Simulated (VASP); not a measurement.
# CuTe in VASP: notebook

Runs on CuTe. Level: PBE. Tasks: relaxation of cell and atoms.

All numbers are computed with VASP 6.6.1; they aren't measurements. Logs are shortened: lines on timing, memory, paths and dates and some standing lists are left out, and cuts for length are marked.

### Step 1. The structure

The cell holds a slab with vacuum, 4 atoms: a = 3.155 Å, b = 4.092 Å, c = 21.877 Å, α = 90.00°, β = 90.00°, γ = 90.00°.

### Step 2. Relaxation of cell and atoms, PBE

The input, INCAR:

```
SYSTEM = CuTe
PREC = Accurate
ENCUT = 600
EDIFF = 1E-6
ISMEAR = 0
SIGMA = 0.03
LREAL = .FALSE.
LASPH = .TRUE.
NELM = 80
ALGO = Normal
ISIF = 3
LWAVE = .FALSE.
LCHARG = .FALSE.
GGA = PE
IBRION = 2
NSW = 90
EDIFFG = -0.01
LATTICE_CONSTRAINTS = .TRUE. .TRUE. .FALSE.
```

The input, KPOINTS:

```
Automatic mesh
0
G
  10 8 1
  0 0 0
```

The input, POSCAR:

```
CuTe
1.0
    3.1550000000      0.0000000000      0.0000000000
    0.0000000000      4.0920000000      0.0000000000
    0.0000000000      0.0000000000     21.8772744000
Te Cu
2 2
Direct
    0.0000000000      0.0000000000      0.4113858000
    0.5000000000      0.5000000000      0.5886142000
    0.0000000000      0.5000000000      0.4849607000
    0.5000000000      0.0000000000      0.5150393000
```

Potentials or basis: VASP PAW PBE potentials, release 64 (Te, Cu).

Launch:

```sh
cat potpaw_PBE.64/Te/POTCAR potpaw_PBE.64/Cu/POTCAR > POTCAR
mpirun -np 1 vasp_std > vasp.out
```

OUTCAR:

```text
SYSTEM = CuTe
   PREC = Accurate
   ENCUT = 600
   EDIFF = 1E-6
   ISMEAR = 0
   LREAL = .FALSE.
   LASPH = .TRUE.
   NELM = 80
   ISIF = 3
   GGA = PE
   IBRION = 2
   NSW = 90
   EDIFFG = -0.01

 ion  position               nearest neighbor table
   1  0.000  0.000  0.411-   3 2.60   3 2.60   4 2.76   4 2.76
   2  0.500  0.500  0.589-   4 2.60   4 2.60   3 2.76   3 2.76
   3  0.000  0.500  0.485-   1 2.60   1 2.60   4 2.67   4 2.67   4 2.67   4 2.67   2 2.76   2 2.76

   4  0.500  0.000  0.515-   2 2.60   2 2.60   3 2.67   3 2.67   3 2.67   3 2.67   1 2.76   1 2.76

  LATTYP: Found a simple orthorhombic cell.
 ALAT       =     3.1550000000
 B/A-ratio  =     1.2969889065
 C/A-ratio  =     6.9341598732

  Lattice vectors:

 A1 = (   3.1550000000,   0.0000000000,   0.0000000000)
 A2 = (   0.0000000000,   4.0920000000,   0.0000000000)
 A3 = (   0.0000000000,   0.0000000000,  21.8772744000)

Analysis of symmetry for initial positions (statically):
=====================================================================
 Subroutine PRICEL returns:
 Original cell was already a primitive cell.

 Routine SETGRP: Setting up the symmetry group for a
 simple orthorhombic supercell.

 Subroutine GETGRP returns: Found  8 space group operations
 (whereof  4 operations were pure point group operations)
 out of a pool of  8 trial point group operations.

The static configuration has the point symmetry C_2v.
 The point group associated with its full space group is D_2h.

Analysis of symmetry for dynamics (positions and initial velocities):
=====================================================================
 Subroutine PRICEL returns:
 Original cell was already a primitive cell.

 Routine SETGRP: Setting up the symmetry group for a
 simple orthorhombic supercell.

 Subroutine GETGRP returns: Found  8 space group operations
 (whereof  4 operations were pure point group operations)
 out of a pool of  8 trial point group operations.

The dynamic configuration has the point symmetry C_2v.
 The point group associated with its full space group is D_2h.

 Subroutine INISYM returns: Found  8 space group operations
 (whereof  4 operations are pure point group operations),
 and found     1 'primitive' translations

----------------------------------------------------------------------------------------

                                     Primitive cell

  volume of cell :     282.4413

  direct lattice vectors                    reciprocal lattice vectors
     3.155000000  0.000000000  0.000000000     0.316957211  0.000000000  0.000000000
     0.000000000  4.092000000  0.000000000     0.000000000  0.244379277  0.000000000
     0.000000000  0.000000000 21.877274400     0.000000000  0.000000000  0.045709533

  length of vectors
     3.155000000  4.092000000 21.877274400     0.316957211  0.244379277  0.045709533

  position of ions in fractional coordinates (direct lattice)
     0.000000000  0.000000000  0.411385800
     0.500000000  0.500000000  0.588614200
     0.000000000  0.500000000  0.484960700
     0.500000000  0.000000000  0.515039300

  ion indices of the primitive-cell ions
   primitive index   ion index
                 1           1
                 2           2
                 3           3
                 4           4

----------------------------------------------------------------------------------------

 KPOINTS: Automatic mesh

Automatic generation of k-mesh.
 Grid dimensions read from file:
 generate k-points for:   10    8    1

 Generating k-lattice:

  Cartesian coordinates                     Fractional coordinates (reciprocal lattice)
     0.031695721  0.000000000  0.000000000     0.100000000  0.000000000  0.000000000
     0.000000000  0.030547410  0.000000000     0.000000000  0.125000000  0.000000000
     0.000000000  0.000000000  0.045709533     0.000000000  0.000000000  1.000000000

  Length of vectors
     0.031695721  0.030547410  0.045709533

  Shift w.r.t. Gamma in fractional coordinates (k-lattice)
     0.000000000  0.000000000  0.000000000

 Subroutine IBZKPT returns following result:
 ===========================================

 Found     30 irreducible k-points:

 Following reciprocal coordinates:
            Coordinates               Weight
  0.000000  0.000000  0.000000      1.000000
  0.100000  0.000000  0.000000      2.000000
  0.200000  0.000000  0.000000      2.000000
  0.300000  0.000000  0.000000      2.000000
  0.400000  0.000000  0.000000      2.000000
  0.500000  0.000000  0.000000      1.000000
[... 16 lines left out ...]
  0.400000  0.375000  0.000000      4.000000
  0.500000  0.375000  0.000000      2.000000
 [... further k-points ...]
   k-points           NKPTS =     30   k-points in BZ     NKDIM =     30   number of bands    NBANDS=     21
   number of dos      NEDOS =    301   number of ions     NIONS =      4
   total plane-waves  NPLWV = 181440
   dimension x,y,z NGX =    28 NGY =   36 NGZ =  180
   dimension x,y,z NGXF=    56 NGYF=   72 NGZF=  360
   ions per type =               2   2
   NGX,Y,Z   is equivalent  to a cutoff of  14.75, 14.63, 13.68 a.u.
   NGXF,Y,Z  is equivalent  to a cutoff of  29.51, 29.25, 27.36 a.u.
 SYSTEM =  CuTe
   PREC   = accura    normal or accurate (medium, high low for compatibility)
   ISTART =      0    job   : 0-new  1-cont  2-samecut
   ICHARG =      2    charge: 1-file 2-atom 10-const
   ISPIN  =      1    spin polarized calculation?
   LNONCOLLINEAR =      F non collinear calculations
   LSORBIT =      F    spin-orbit coupling
   LASPH  =      T    aspherical Exc in radial PAW
   ENCUT  =  600.0 eV  44.10 Ry    6.64 a.u.   6.30  8.17 43.69*2*pi/ulx,y,z
   NELM   =     80;   NELMIN=  2; NELMDL= -5     # of ELM steps
   EDIFF  = 0.1E-05   stopping-criterion for ELM
   LREAL  =      F    real-space projection
   EDIFFG = -.1E-01   stopping-criterion for IOM
   NSW    =     90    number of steps for IOM
   IBRION =      2    ionic relax: 0-MD 1-quasi-New 2-CG
   NFREE  =      1    steps in history (QN), initial steepest desc. (CG)
   ISIF   =      3    stress and relaxation
   ISYM   =      2    0-nonsym 1-usesym 2-fastsym
   POTIM  = 0.5000    time-step for ionic-motion
   TEBEG  =    0.0;   TEEND  =   0.0 temperature during run
   PSTRESS=    0.0 pullay stress
   NELECT =      34.0000    total number of electrons
   NUPDOWN=      -1.0000    fix difference up-down
   EMIN   =  10.00;   EMAX   =-10.00  energy-range for DOS
   EFERMI =   0.00;   METHOD = LEGACY
   ISMEAR =     0;   SIGMA  =   0.03  broadening in eV -4-tet -1-fermi 0-gaus
   EFERMI_NEDOS =   21; number of points for ismear=-14 and -15
   IALGO  =     38    algorithm
   IMIX   =      4    mixing-type and parameters
     AMIX     =   0.40;   BMIX     =  1.00
     AMIX_MAG =   1.60;   BMIX_MAG =  1.00
  volume/ion in A,a.u.               =      70.61       476.50
  Fermi-wavevector in a.u.,A,eV,Ry     =   0.808336  1.527533  8.890136  0.653407
  Thomas-Fermi vector in A             =   1.917122
   LORBIT       =      0    0 simple, 1 ext, 2 COOP (PROOUT), +10 PAW based schemes
   GGA     = PE    functional components
   LHFCALC =     F    Hartree Fock is set to
   AEXX    =    0.0000 exact exchange contribution
   IVDW    =     0    specifies the selected vdW correction
   LEPSILON=     F    determine dielectric tensor
   LRPA    =     F    only Hartree local field effects (RPA)
 conjugate gradient relaxation of ions
 non-spin polarized calculation
 Gauss-broadening in eV      SIGMA  =   0.03
  energy-cutoff  :      600.00
  volume of cell :      282.44
 maximum number of plane-waves:      9468
 NGX is ok and might be reduce to    28
   NGX = 13   NGY = 17   NGZ = 87

--------------------------------------- Ionic step        1  -------------------------------------------

 number of electron      33.9999992 magnetization

 Free energy of the ion-electron system (eV)
  ---------------------------------------------------
  ext. energy  EPLUGINS =         0.00000000
  ---------------------------------------------------
  free energy    TOTEN  =       -13.94906457 eV

  energy without entropy =      -13.94657744  energy(sigma->0) =      -13.94782100

------------------------ aborting loop because EDIFF is reached ----------------------------------------

  FORCE on cell =-STRESS in cart. coord.  units (eV):
  Direction    XX          YY          ZZ          XY          YZ          ZX
  --------------------------------------------------------------------------------------
  -------------------------------------------------------------------------------------
  Total        1.3734146     -0.2889112      0.1979408      0.0000000      0.0000000      0.0000000
  in kB        7.7908358     -1.6388786      1.1228398      0.0000000      0.0000000      0.0000000
  external PRESSURE =       2.4249323 kB  Pullay stress =       0.0000000 kB
[... 95 lines left out ...]
  FREE ENERGIE OF THE ION-ELECTRON SYSTEM (eV)
  ---------------------------------------------------
  free  energy   TOTEN  =       -13.9740355904 eV

  energy  without entropy=      -13.9718941198  energy(sigma->0) =      -13.97296486

[... ionic steps 4 to 17 ...]

--------------------------------------- Ionic step       18  -------------------------------------------

 number of electron      34.0000008 magnetization

------------------------ aborting loop because EDIFF is reached ----------------------------------------
[... 71 lines left out ...]
--------------------------------------- Ionic step       20  -------------------------------------------

 number of electron      34.0000008 magnetization

 Free energy of the ion-electron system (eV)
  ---------------------------------------------------
  ext. energy  EPLUGINS =         0.00000000
  ---------------------------------------------------
  free energy    TOTEN  =       -13.99297871 eV

  energy without entropy =      -13.99117209  energy(sigma->0) =      -13.99207540

 E-fermi :  -1.1581     XC(G=0):  -3.6903

 val. band max:       -1.1771292382   @ k =   0.2000   0.2500   0.0000
 cond. band min:      -1.1440896493   @ k =   0.2000   0.3750   0.0000
 fundamental gap:      0.0330395890
 Fermi energy:        -1.1580629153

 k-point     1 :       0.0000    0.0000    0.0000
  band No.  band energies     occupation
      1     -13.7393      2.00000
      2     -13.1123      2.00000
      3      -6.9568      2.00000
      4      -5.4673      2.00000
      5      -5.1236      2.00000
      6      -4.5171      2.00000
[... 565 lines left out ...]
     20       1.9713      0.00000
     21       2.1927      0.00000

 [... further k-points ...]

------------------------ aborting loop because EDIFF is reached ----------------------------------------

  FORCE on cell =-STRESS in cart. coord.  units (eV):
  Direction    XX          YY          ZZ          XY          YZ          ZX
  --------------------------------------------------------------------------------------
  -------------------------------------------------------------------------------------
  Total        0.0242119      0.0251978     -0.0530554      0.0000000      0.0000000      0.0000000
  in kB        0.1350194      0.1405172     -0.2958675      0.0000000      0.0000000      0.0000000
  external PRESSURE =      -0.0067770 kB  Pullay stress =       0.0000000 kB
[... 19 lines left out ...]
  FREE ENERGIE OF THE ION-ELECTRON SYSTEM (eV)
  ---------------------------------------------------
  free  energy   TOTEN  =       -13.9929787148 eV

  energy  without entropy=      -13.9911720915  energy(sigma->0) =      -13.99207540

 reached required accuracy - stopping structural energy minimisation
```

Run time: 36 min. Hardware: 1 thread of Intel Xeon Platinum 8559C (Emerald Rapids), shared host; peak memory 0.62 GiB.

What came out:

| Property | Result |
| --- | --- |
| Free energy | -13.9930 eV |
| Relaxed volume | 71.83 Å³/atom |
| Relaxed cell | a = 3.282 Å, b = 4.001 Å, c = 21.877 Å, α = 90.00°, β = 90.00°, γ = 90.00° |
| Space group after relaxing (to 0.05 Å) | Pmmn (No. 59) |
| Energy gained by relaxing | 11.0 meV/atom |
| Ionic steps | 20 |
| Largest force after relaxing | 0.009 eV/Å |
| Band gap on the k mesh | none (metal or under the smearing width) |

Forces in eV/Å, atoms in the order of the input:
```
Te   0.000  0.000  0.009
Te   0.000  0.000 -0.009
Cu   0.000  0.000  0.009
Cu   0.000  0.000 -0.009
```

The path:
```csv
step,energy change (eV),largest force (eV/Å),pressure (GPa),volume (Å³)
1,0.0000,0.1024,0.24,282.44
2,-0.0195,0.1416,-0.04,286.12
3,-0.0250,0.1863,-0.35,290.30
4,-0.0256,0.1756,-0.31,289.22
5,-0.0333,0.1978,-0.05,287.16
6,-0.0334,0.2007,-0.03,286.92
7,-0.0388,0.1318,0.03,286.13
8,-0.0417,0.0537,0.08,285.25
9,-0.0418,0.0291,0.12,284.96
10,-0.0432,0.0605,-0.07,287.57
11,-0.0432,0.0483,-0.04,287.16
12,-0.0438,0.0291,-0.05,287.52
13,-0.0438,0.0240,-0.07,287.60
14,-0.0437,0.0198,0.03,286.72
15,-0.0439,0.0132,0.01,287.35
16,-0.0439,0.0136,0.01,287.38
17,-0.0439,0.0184,0.00,287.49
18,-0.0439,0.0155,-0.05,287.42
19,-0.0439,0.0136,-0.03,287.38
20,-0.0439,0.0091,0.00,287.30
```

Final structure:
```
Te Cu
1.0
     3.28223    0.00000    0.00000
     0.00000    4.00111    0.00000
     0.00000    0.00000   21.87727
Te Cu
2 2
Direct
  0.00000 0.00000 0.41164
  0.50000 0.50000 0.58836
  0.00000 0.50000 0.48842
  0.50000 0.00000 0.51158
```

Levels at points of the mesh, in eV from the Fermi level:
```
           k point  band 15  band 16  band 17  band 18  band 19  band 20
(0.00, 0.00, 0.00)    -1.61     0.28     1.38     2.32     2.51     3.08
(0.50, 0.00, 0.00)    -0.99    -0.99     0.69     0.69     2.45     2.45
(0.00, 0.50, 0.00)    -1.75    -1.75     2.46     2.46     2.69     2.69
(0.50, 0.50, 0.00)    -1.69    -1.69    -1.40    -1.40     3.10     3.10
```

Spin-orbit coupling is left out, which matters for the levels of Te. PBE usually gives volumes a little too large and moduli too small.

### Step 3. Relaxation of cell and atoms, PBE

This run uses another cell than the first one, of 71.83 Å³/atom, 1.017 times its volume.

INCAR, as its differences from that of step 2:

```diff
@@ -3,3 +3,3 @@
 ENCUT = 600
-EDIFF = 1E-6
+EDIFF = 1E-7
 ISMEAR = 0
@@ -16,3 +16,3 @@
 NSW = 90
-EDIFFG = -0.01
+EDIFFG = -0.005
 LATTICE_CONSTRAINTS = .TRUE. .TRUE. .FALSE.
```

KPOINTS is that of step 2.

The input, POSCAR:

```
CuTe                                    
1.0
    3.2822302872      0.0000000000      0.0000000000
    0.0000000000      4.0011121731      0.0000000000
    0.0000000000      0.0000000000     21.8772744000
  Te              Cu            
     2     2
Direct
     0.0000000000000000    0.0000000000000000    0.4116374192520600
     0.5000000000000000    0.5000000000000000    0.5883625807479402
     0.0000000000000000    0.5000000000000000    0.4884247861184995
     0.5000000000000000    0.0000000000000000    0.5115752138815007
```

Potentials or basis: VASP PAW PBE potentials, release 64 (Te, Cu).

Launch:

```sh
cat potpaw_PBE.64/Te/POTCAR potpaw_PBE.64/Cu/POTCAR > POTCAR
mpirun -np 1 vasp_std > vasp.out
```

Run time: 14 min. Hardware: 1 thread of Intel Xeon Platinum 8559C (Emerald Rapids), shared host; peak memory 0.57 GiB.

The run converged. Its results:

```yaml
Free_energy: -13.9931 eV
Relaxed_volume: 71.99 Å³/atom
Relaxed_cell: a = 3.287 Å, b = 4.005 Å, c = 21.877 Å, α = 90.00°, β = 90.00°, γ = 90.00°
Space_group_after_relaxing_to_0.05_Å: Pmmn (No. 59)
Energy_gained_by_relaxing: 0.0 meV/atom
Ionic_steps: 8
Largest_force_after_relaxing: 0.003 eV/Å
Band_gap_on_the_k_mesh: none (metal or under the smearing width)
```

Forces in eV/Å, atoms in the order of the input:
```
Te   0.000  0.000 -0.001
Te   0.000  0.000  0.001
Cu   0.000  0.000  0.003
Cu   0.000  0.000 -0.003
```

Final structure:
```cif
data_structure
_symmetry_space_group_name_H-M 'P 1'
_symmetry_Int_Tables_number 1
_cell_length_a 3.2865
_cell_length_b 4.0052
_cell_length_c 21.8773
_cell_angle_alpha 90.000
_cell_angle_beta 90.000
_cell_angle_gamma 90.000
_cell_volume 287.98
loop_
_atom_site_label
_atom_site_type_symbol
_atom_site_fract_x
_atom_site_fract_y
_atom_site_fract_z
_atom_site_occupancy
Te1 Te 0.00000 0.00000 0.41180 1
Te2 Te 0.50000 0.50000 0.58820 1
Cu1 Cu 0.00000 0.50000 0.48854 1
Cu2 Cu 0.50000 0.00000 0.51146 1
```

Levels at points of the mesh, in eV from the Fermi level:
| k point | band 13 | band 14 | band 15 | band 16 | band 17 | band 18 | band 19 | band 20 | band 21 |
| --- | --- | --- | --- | --- | --- | --- | --- | --- | --- |
| (0.00, 0.00, 0.00) | -1.72 | -1.66 | -1.60 | 0.28 | 1.36 | 2.33 | 2.50 | 3.07 | 4.21 |
| (0.50, 0.00, 0.00) | -2.22 | -2.22 | -0.98 | -0.98 | 0.68 | 0.68 | 2.48 | 2.48 | 5.53 |
| (0.00, 0.50, 0.00) | -2.31 | -2.31 | -1.74 | -1.74 | 2.44 | 2.44 | 2.71 | 2.71 | 5.67 |
| (0.50, 0.50, 0.00) | -2.11 | -2.11 | -1.69 | -1.69 | -1.40 | -1.40 | 3.11 | 3.11 | 3.23 |
